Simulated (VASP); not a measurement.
# LaBi2ClO4 (P4/mmm) in VASP: notebook, part 2 of 2

VASP 6.6.1. Earlier steps stand in the parts before.

## 3. Single point, PBEsol

This run uses another cell than the first one, of 17.57 Å³/atom.

File INCAR:

```
SYSTEM = LaBi2ClO4
PREC = Accurate
ENCUT = 520
EDIFF = 1E-7
ISMEAR = 0
SIGMA = 0.01
LREAL = .FALSE.
LASPH = .TRUE.
NELM = 80
ALGO = Normal
ISIF = 2
LWAVE = .FALSE.
LCHARG = .FALSE.
GGA = PS
NBANDS = 46
```

File KPOINTS:

```
Automatic mesh
0
G
  6 6 4
  0 0 0
```

File POSCAR:

```
LaBi2ClO4
1.0
    3.9166838511      0.0000000000      0.0000000000
    0.0000000000      3.9166838511      0.0000000000
    0.0000000000      0.0000000000      9.1642213295
La Bi Cl O
1 2 1 4
Direct
    0.0000000000      0.0000000000      0.0000000000
    0.5000000000      0.5000000000      0.2783770000
    0.5000000000      0.5000000000      0.7216230000
    0.0000000000      0.0000000000      0.5000000000
    0.0000000000      0.5000000000      0.1616560000
    0.0000000000      0.5000000000      0.8383440000
    0.5000000000      0.0000000000      0.1616560000
    0.5000000000      0.0000000000      0.8383440000
```

Potentials or basis: VASP PAW PBE potentials, release 64 (La, Bi_d, Cl, O).

Command:

```bash
> cat potpaw_PBE.64/La/POTCAR potpaw_PBE.64/Bi_d/POTCAR potpaw_PBE.64/Cl/POTCAR potpaw_PBE.64/O/POTCAR > POTCAR
> mpirun -np 1 vasp_std > vasp.out
```

OUTCAR:

```text
SYSTEM = LaBi2ClO4
   PREC = Accurate
   ENCUT = 520
   EDIFF = 1E-7
   ISMEAR = 0
   LREAL = .FALSE.
   LASPH = .TRUE.
   NELM = 80
   ISIF = 2
   GGA = PS

 ion  position               nearest neighbor table
   1  0.000  0.000  0.000-   5 2.46   6 2.46   7 2.46   8 2.46   5 2.46   6 2.46   7 2.46   8 2.46
                             2 3.77   3 3.77   2 3.77   3 3.77   2 3.77   3 3.77   2 3.77   3 3.77
   2  0.500  0.500  0.278-   5 2.23   7 2.23   7 2.23   5 2.23   1 3.77   1 3.77   1 3.77   1 3.77

   3  0.500  0.500  0.722-   6 2.23   8 2.23   8 2.23   6 2.23   1 3.77   1 3.77   1 3.77   1 3.77

   4  0.000  0.000  0.500-
   5  0.000  0.500  0.162-   2 2.23   2 2.23   1 2.46   1 2.46
   6  0.000  0.500  0.838-   3 2.23   3 2.23   1 2.46   1 2.46
   7  0.500  0.000  0.162-   2 2.23   2 2.23   1 2.46   1 2.46
   8  0.500  0.000  0.838-   3 2.23   3 2.23   1 2.46   1 2.46

  LATTYP: Found a simple tetragonal cell.
 ALAT       =     3.9166838511
 C/A-ratio  =     2.3397909246

  Lattice vectors:

 A1 = (   3.9166838511,   0.0000000000,   0.0000000000)
 A2 = (   0.0000000000,   3.9166838511,   0.0000000000)
 A3 = (   0.0000000000,   0.0000000000,   9.1642213295)

Analysis of symmetry for initial positions (statically):
=====================================================================
 Subroutine PRICEL returns:
 Original cell was already a primitive cell.

 Routine SETGRP: Setting up the symmetry group for a
 simple tetragonal supercell.

 Subroutine GETGRP returns: Found 16 space group operations
 (whereof 16 operations were pure point group operations)
 out of a pool of 16 trial point group operations.

The static configuration has the point symmetry D_4h.

Analysis of symmetry for dynamics (positions and initial velocities):
=====================================================================
 Subroutine PRICEL returns:
 Original cell was already a primitive cell.
[... 144 lines left out ...]
   LORBIT       =      0    0 simple, 1 ext, 2 COOP (PROOUT), +10 PAW based schemes
   GGA     = PS    functional components
   LHFCALC =     F    Hartree Fock is set to
   AEXX    =    0.0000 exact exchange contribution
   IVDW    =     0    specifies the selected vdW correction
   LEPSILON=     F    determine dielectric tensor
   LRPA    =     F    only Hartree local field effects (RPA)
 non-spin polarized calculation
 Gauss-broadening in eV      SIGMA  =   0.01
  energy-cutoff  :      520.00
  volume of cell :      140.58
 maximum number of plane-waves:      3840
 NGX is ok and might be reduce to    30
   NGX = 15   NGY = 15   NGZ = 35

 number of electron      71.9999989 magnetization

 Free energy of the ion-electron system (eV)
  ---------------------------------------------------
  ext. energy  EPLUGINS =         0.00000000
  ---------------------------------------------------
  free energy    TOTEN  =       -53.08834141 eV

  energy without entropy =      -53.08834141  energy(sigma->0) =      -53.08834141

 E-fermi :   5.1385     XC(G=0): -10.4761

 val. band max:        5.0837312839   @ k =   0.5000   0.0000   0.5000
 cond. band min:       6.3327980944   @ k =   0.0000   0.0000   0.0000
 fundamental gap:      1.2490668105
 Fermi energy:         5.1385320460

 k-point     1 :       0.0000    0.0000    0.0000
  band No.  band energies     occupation
      1     -24.2443      2.00000
      2     -16.8172      2.00000
      3     -16.8140      2.00000
      4     -16.6803      2.00000
      5     -16.6668      2.00000
      6     -16.6543      2.00000
[... 1165 lines left out ...]
     45      10.9614      0.00000
     46      11.0145      0.00000

 [... further k-points ...]

------------------------ aborting loop because EDIFF is reached ----------------------------------------

  FORCE on cell =-STRESS in cart. coord.  units (eV):
  Direction    XX          YY          ZZ          XY          YZ          ZX
  --------------------------------------------------------------------------------------
  -------------------------------------------------------------------------------------
  Total        1.7422616      1.7422616      1.0535613      0.0000000     -0.0000000      0.0000000
  in kB       19.8559807     19.8559807     12.0070907      0.0000000     -0.0000000      0.0000000
  external PRESSURE =      17.2396840 kB  Pullay stress =       0.0000000 kB

 VOLUME and BASIS-vectors are now :
 -----------------------------------------------------------------------------
  energy-cutoff  :      520.00
  volume of cell :      140.58
      direct lattice vectors                 reciprocal lattice vectors
     3.916683851  0.000000000  0.000000000     0.255318029  0.000000000  0.000000000
     0.000000000  3.916683851  0.000000000     0.000000000  0.255318029  0.000000000
     0.000000000  0.000000000  9.164221330     0.000000000  0.000000000  0.109120018

 POSITION                                       TOTAL-FORCE (eV/Angst)
 -----------------------------------------------------------------------------------
      0.00000      0.00000      0.00000         0.000000      0.000000     -0.000000
      1.95834      1.95834      2.55111        -0.000000      0.000000      0.520097
      1.95834      1.95834      6.61311         0.000000     -0.000000     -0.520097
      0.00000      0.00000      4.58211         0.000000      0.000000     -0.000000
      0.00000      1.95834      1.48145         0.000000     -0.000000      0.055668
      0.00000      1.95834      7.68277         0.000000     -0.000000     -0.055668
      1.95834      0.00000      1.48145        -0.000000      0.000000      0.055668
      1.95834      0.00000      7.68277         0.000000      0.000000     -0.055668
 -----------------------------------------------------------------------------------
    total drift:                                0.000000      0.000000     -0.000000

  FREE ENERGIE OF THE ION-ELECTRON SYSTEM (eV)
  ---------------------------------------------------
  free  energy   TOTEN  =       -53.0883414087 eV

  energy  without entropy=      -53.0883414087  energy(sigma->0) =      -53.08834141
```

OSZICAR:

```text
N       E                     dE             d eps       ncg     rms          rms(c)
DAV:   1     0.930324105504E+03    0.93032E+03   -0.33177E+04  2940   0.219E+03
DAV:   2     0.151338765380E+03   -0.77899E+03   -0.72019E+03  2944   0.533E+02
DAV:   3    -0.431350273902E+02   -0.19447E+03   -0.18101E+03  3628   0.245E+02
[... 11 lines left out ...]
DAV:  15    -0.530883348727E+02   -0.14410E-04   -0.51643E-05  4880   0.340E-02    0.137E-02
DAV:  16    -0.530883393492E+02   -0.44765E-05   -0.29141E-05  5164   0.277E-02    0.645E-03
DAV:  17    -0.530883410571E+02   -0.17079E-05   -0.20225E-05  4336   0.167E-02    0.140E-03
DAV:  18    -0.530883414028E+02   -0.34574E-06   -0.27216E-06  5042   0.620E-03    0.127E-03
DAV:  19    -0.530883414087E+02   -0.58499E-08   -0.38276E-07  3610   0.288E-03
   1 F= -.53088341E+02 E0= -.53088341E+02  d E =-.710711E-17
```

Run time: 2.9 min. Hardware: 1 thread of AMD EPYC 9R45 (Zen 5), shared host; peak memory 0.34 GiB.

What came out:

| Quantity | Value |
| --- | --- |
| Free energy | -53.0883 eV |
| Pressure | 1.7 GPa |
| Largest force | 0.520 eV/Å |
| Band gap on the k mesh | 1.25 eV (least direct gap 1.70 eV) |

Forces on the atoms (eV/Å):
```
La   0.000  0.000  0.000
Bi   0.000  0.000  0.520
Bi   0.000  0.000 -0.520
Cl   0.000  0.000  0.000
O    0.000  0.000  0.056
O    0.000  0.000 -0.056
O    0.000  0.000  0.056
O    0.000  0.000 -0.056
```

Caveat: the PAW data sets were made with another functional, which shifts forces and pressure a little; spin-orbit coupling is left out, which moves the levels of the heavy elements. A k mesh can miss the band edges.

## 4. Single point, PBEsol

This run uses another cell than the first one, of 18.07 Å³/atom.

File INCAR:

```
  ALGO = Normal
  EDIFF = 1E-6
  ENCUT = 520
  GGA = PS
  ISIF = 2
  ISMEAR = 0
  LASPH = T
  LCHARG = F
  LREAL = F
  LWAVE = F
  NBANDS = 46
  NELM = 60
  PREC = Accurate
  SIGMA = 0.01
```

File KPOINTS:

```
k-points
0
Gamma
  6 6 4
```

Changes to POSCAR since step 3:

```diff
@@ -2,5 +2,5 @@
 1.0
-    3.9166838511      0.0000000000      0.0000000000
-    0.0000000000      3.9166838511      0.0000000000
-    0.0000000000      0.0000000000      9.1642213295
+    3.9531202118      0.0000000000      0.0000000000
+    0.0000000000      3.9531202118      0.0000000000
+    0.0000000000      0.0000000000      9.2494747956
 La Bi Cl O
```

Command:

```bash
> cat potpaw_PBE.64/La/POTCAR potpaw_PBE.64/Bi_d/POTCAR potpaw_PBE.64/Cl/POTCAR potpaw_PBE.64/O/POTCAR > POTCAR
> mpirun -np 1 vasp_std > vasp.out
```

Wall time 2.5 min (1 thread of AMD EPYC 9R45 (Zen 5), shared host); peak memory 0.34 GiB.

It converged, with:

```
Free energy            : -53.0949 eV
Pressure               : -1.4 GPa
Largest force          : 0.097 eV/Å
Band gap on the k mesh : 1.24 eV (least direct gap 1.65 eV)
```

Forces on the atoms (eV/Å):
```
La   0.000  0.000  0.000
Bi   0.000  0.000  0.097
Bi   0.000  0.000 -0.097
Cl   0.000  0.000  0.000
O    0.000  0.000  0.076
O    0.000  0.000 -0.076
O    0.000  0.000  0.076
O    0.000  0.000 -0.076
```

Stress tensor (GPa, compression positive):
```
-1.36  0.00  0.00
 0.00 -1.36  0.00
 0.00  0.00 -1.55
```

Levels at points of the mesh, in eV from the valence-band top:
| k point | band 33 | band 34 | band 35 | band 36 | band 37 | band 38 | band 39 | band 40 |
| --- | --- | --- | --- | --- | --- | --- | --- | --- |
| (0.00, 0.00, 0.00) | -1.00 | -0.43 | -0.43 | -0.40 | 1.24 | 3.56 | 5.64 | 5.64 |
| (0.50, 0.00, 0.00) | -0.76 | -0.57 | -0.32 | -0.22 | 3.30 | 4.45 | 5.22 | 5.26 |
| (0.50, 0.50, 0.00) | -0.71 | -0.62 | -0.47 | -0.24 | 3.90 | 4.06 | 4.06 | 5.08 |
| (0.00, 0.00, 0.50) | -1.01 | -0.55 | -0.44 | -0.44 | 1.57 | 3.08 | 5.55 | 5.55 |
| (0.50, 0.00, 0.50) | -0.85 | -0.57 | -0.51 | 0.00 | 3.87 | 4.69 | 4.75 | 4.78 |
| (0.50, 0.50, 0.50) | -0.71 | -0.62 | -0.47 | -0.24 | 4.13 | 4.13 | 4.63 | 4.95 |

Caveat: the PAW data sets were made with another functional, which shifts forces and pressure a little; spin-orbit coupling is left out, which moves the levels of the heavy elements. A k mesh can miss the band edges.

## 5. Single point, PBEsol

This run uses another cell than the first one, of 18.56 Å³/atom.

File INCAR:

```
ALGO = Normal ; EDIFF = 1E-7
ENCUT = 520 ; GGA = PS
ISIF = 2 ; ISMEAR = 0
LASPH = True ; LCHARG = False
LREAL = False ; LWAVE = False
NBANDS = 46 ; NELM = 80
PREC = Accurate ; SIGMA = 0.01
```

KPOINTS is that of step 4.

Changes to POSCAR since step 4:

```diff
@@ -2,5 +2,5 @@
 1.0
-    3.9531202118      0.0000000000      0.0000000000
-    0.0000000000      3.9531202118      0.0000000000
-    0.0000000000      0.0000000000      9.2494747956
+    3.9888970000      0.0000000000      0.0000000000
+    0.0000000000      3.9888970000      0.0000000000
+    0.0000000000      0.0000000000      9.3331850000
 La Bi Cl O
```

Potentials or basis: VASP PAW PBE potentials, release 64 (La, Bi_d, Cl, O).

Command:

```bash
> cat potpaw_PBE.64/La/POTCAR potpaw_PBE.64/Bi_d/POTCAR potpaw_PBE.64/Cl/POTCAR potpaw_PBE.64/O/POTCAR > POTCAR
> mpirun -np 1 vasp_std > vasp.out
```

OUTCAR:

```text
EDIFF = 1E-7
   ENCUT = 520
   GGA = PS
   ISIF = 2
   ISMEAR = 0
   LASPH = True
   LREAL = False
   NELM = 80
   PREC = Accurate

 ion  position               nearest neighbor table
   1  0.000  0.000  0.000-   5 2.50   6 2.50   7 2.50   8 2.50   5 2.50   6 2.50   7 2.50   8 2.50

   2  0.500  0.500  0.278-   5 2.27   7 2.27   7 2.27   5 2.27
   3  0.500  0.500  0.722-   6 2.27   8 2.27   8 2.27   6 2.27
   4  0.000  0.000  0.500-
   5  0.000  0.500  0.162-   2 2.27   2 2.27   1 2.50   1 2.50
   6  0.000  0.500  0.838-   3 2.27   3 2.27   1 2.50   1 2.50
   7  0.500  0.000  0.162-   2 2.27   2 2.27   1 2.50   1 2.50
   8  0.500  0.000  0.838-   3 2.27   3 2.27   1 2.50   1 2.50

  LATTYP: Found a simple tetragonal cell.
 ALAT       =     3.9888970000
 C/A-ratio  =     2.3397909247

  Lattice vectors:

 A1 = (   3.9888970000,   0.0000000000,   0.0000000000)
 A2 = (   0.0000000000,   3.9888970000,   0.0000000000)
 A3 = (   0.0000000000,   0.0000000000,   9.3331850000)

Analysis of symmetry for initial positions (statically):
=====================================================================
 Subroutine PRICEL returns:
 Original cell was already a primitive cell.

 Routine SETGRP: Setting up the symmetry group for a
 simple tetragonal supercell.

 Subroutine GETGRP returns: Found 16 space group operations
 (whereof 16 operations were pure point group operations)
 out of a pool of 16 trial point group operations.

The static configuration has the point symmetry D_4h.

Analysis of symmetry for dynamics (positions and initial velocities):
=====================================================================
 Subroutine PRICEL returns:
 Original cell was already a primitive cell.

 Routine SETGRP: Setting up the symmetry group for a
 simple tetragonal supercell.

[... 139 lines left out ...]
  Thomas-Fermi vector in A             =   2.418192
   LORBIT       =      0    0 simple, 1 ext, 2 COOP (PROOUT), +10 PAW based schemes
   GGA     = PS    functional components
   LHFCALC =     F    Hartree Fock is set to
   AEXX    =    0.0000 exact exchange contribution
   IVDW    =     0    specifies the selected vdW correction
   LEPSILON=     F    determine dielectric tensor
   LRPA    =     F    only Hartree local field effects (RPA)
 non-spin polarized calculation
 Gauss-broadening in eV      SIGMA  =   0.01
  energy-cutoff  :      520.00
  volume of cell :      148.50
 maximum number of plane-waves:      4042
 NGX is ok and might be reduce to    30
   NGX = 15   NGY = 15   NGZ = 35

 number of electron      72.0000010 magnetization

 Free energy of the ion-electron system (eV)
  ---------------------------------------------------
  ext. energy  EPLUGINS =         0.00000000
  ---------------------------------------------------
  free energy    TOTEN  =       -53.02903422 eV

  energy without entropy =      -53.02903422  energy(sigma->0) =      -53.02903422

 E-fermi :   4.5186     XC(G=0): -10.2022

 val. band max:        4.4145637019   @ k =   0.5000   0.0000   0.5000
 cond. band min:       5.6473041965   @ k =   0.0000   0.0000   0.0000
 fundamental gap:      1.2327404946
 Fermi energy:         4.5186487575

 k-point     1 :       0.0000    0.0000    0.0000
  band No.  band energies     occupation
      1     -25.0105      2.00000
      2     -17.4283      2.00000
      3     -17.4263      2.00000
      4     -17.3525      2.00000
      5     -17.3413      2.00000
      6     -17.3235      2.00000
[... 1165 lines left out ...]
     45      10.1072      0.00000
     46      10.1313      0.00000

 [... further k-points ...]

------------------------ aborting loop because EDIFF is reached ----------------------------------------

  FORCE on cell =-STRESS in cart. coord.  units (eV):
  Direction    XX          YY          ZZ          XY          YZ          ZX
  --------------------------------------------------------------------------------------
  -------------------------------------------------------------------------------------
  Total       -3.9418981     -3.9418981     -3.6308558      0.0000000     -0.0000000      0.0000000
  in kB      -42.5285387    -42.5285387    -39.1727504      0.0000000     -0.0000000      0.0000000
  external PRESSURE =     -41.4099426 kB  Pullay stress =       0.0000000 kB

 VOLUME and BASIS-vectors are now :
 -----------------------------------------------------------------------------
  energy-cutoff  :      520.00
  volume of cell :      148.50
      direct lattice vectors                 reciprocal lattice vectors
     3.988897000  0.000000000  0.000000000     0.250695869  0.000000000  0.000000000
     0.000000000  3.988897000  0.000000000     0.000000000  0.250695869  0.000000000
     0.000000000  0.000000000  9.333185000     0.000000000  0.000000000  0.107144560

 POSITION                                       TOTAL-FORCE (eV/Angst)
 -----------------------------------------------------------------------------------
      0.00000      0.00000      0.00000         0.000000     -0.000000     -0.000000
      1.99445      1.99445      2.59814        -0.000000      0.000000     -0.282921
      1.99445      1.99445      6.73504         0.000000      0.000000      0.282921
      0.00000      0.00000      4.66659         0.000000     -0.000000     -0.000000
      0.00000      1.99445      1.50877         0.000000      0.000000      0.092805
      0.00000      1.99445      7.82442         0.000000     -0.000000     -0.092805
      1.99445      0.00000      1.50877         0.000000     -0.000000      0.092805
      1.99445      0.00000      7.82442         0.000000     -0.000000     -0.092805
 -----------------------------------------------------------------------------------
    total drift:                                0.000000      0.000000     -0.000000

  FREE ENERGIE OF THE ION-ELECTRON SYSTEM (eV)
  ---------------------------------------------------
  free  energy   TOTEN  =       -53.0290342185 eV

  energy  without entropy=      -53.0290342185  energy(sigma->0) =      -53.02903422
```

Run time: 2.7 min. Hardware: 1 thread of AMD EPYC 9R45 (Zen 5), shared host; peak memory 0.34 GiB.

Results:

* Free energy: -53.0290 eV
* Pressure: -4.1 GPa
* Largest force: 0.283 eV/Å
* Band gap on the k mesh: 1.23 eV (least direct gap 1.58 eV)

Forces in eV/Å, atoms in the order of the input:
```
La   0.000  0.000  0.000
Bi   0.000  0.000 -0.283
Bi   0.000  0.000  0.283
Cl   0.000  0.000  0.000
O    0.000  0.000  0.093
O    0.000  0.000 -0.093
O    0.000  0.000  0.093
O    0.000  0.000 -0.093
```

Stress tensor (GPa, compression positive):
```
-4.25  0.00  0.00
 0.00 -4.25  0.00
 0.00  0.00 -3.92
```

Caveat: the cell stands under tension; the PAW data sets were made with another functional, which shifts forces and pressure a little; spin-orbit coupling is left out, which moves the levels of the heavy elements. A k mesh can miss the band edges.

## 6. The runs side by side

```tsv
cell	gap on the mesh (eV)	pressure (GPa)	largest force (eV/Å)
a = 3.880, b = 3.880, c = 9.077 Å, 8 atoms	1.25	5.4	0.99
a = 3.917, b = 3.917, c = 9.164 Å, 8 atoms	1.25	1.7	0.52
a = 3.953, b = 3.953, c = 9.249 Å, 8 atoms	1.24	-1.4	0.10
a = 3.989, b = 3.989, c = 9.333 Å, 8 atoms	1.23	-4.1	0.28
```

Alike in all rows: task single point; level PBEsol; potentials or basis VASP PAW PBE potentials, release 64 (La, Bi_d, Cl, O); no spin polarisation; k mesh 6 × 6 × 4; cutoff (eV) 520; smearing gaussian 0.01 eV.

Caveats: the PAW data sets were made with another functional, which shifts forces and pressure a little; spin-orbit coupling is left out, which moves the levels of the heavy elements; the cell stands under pressure (at least some runs); the cell stands under tension (at least some runs).

Absolute energies hang on the potentials; compare differences alone.
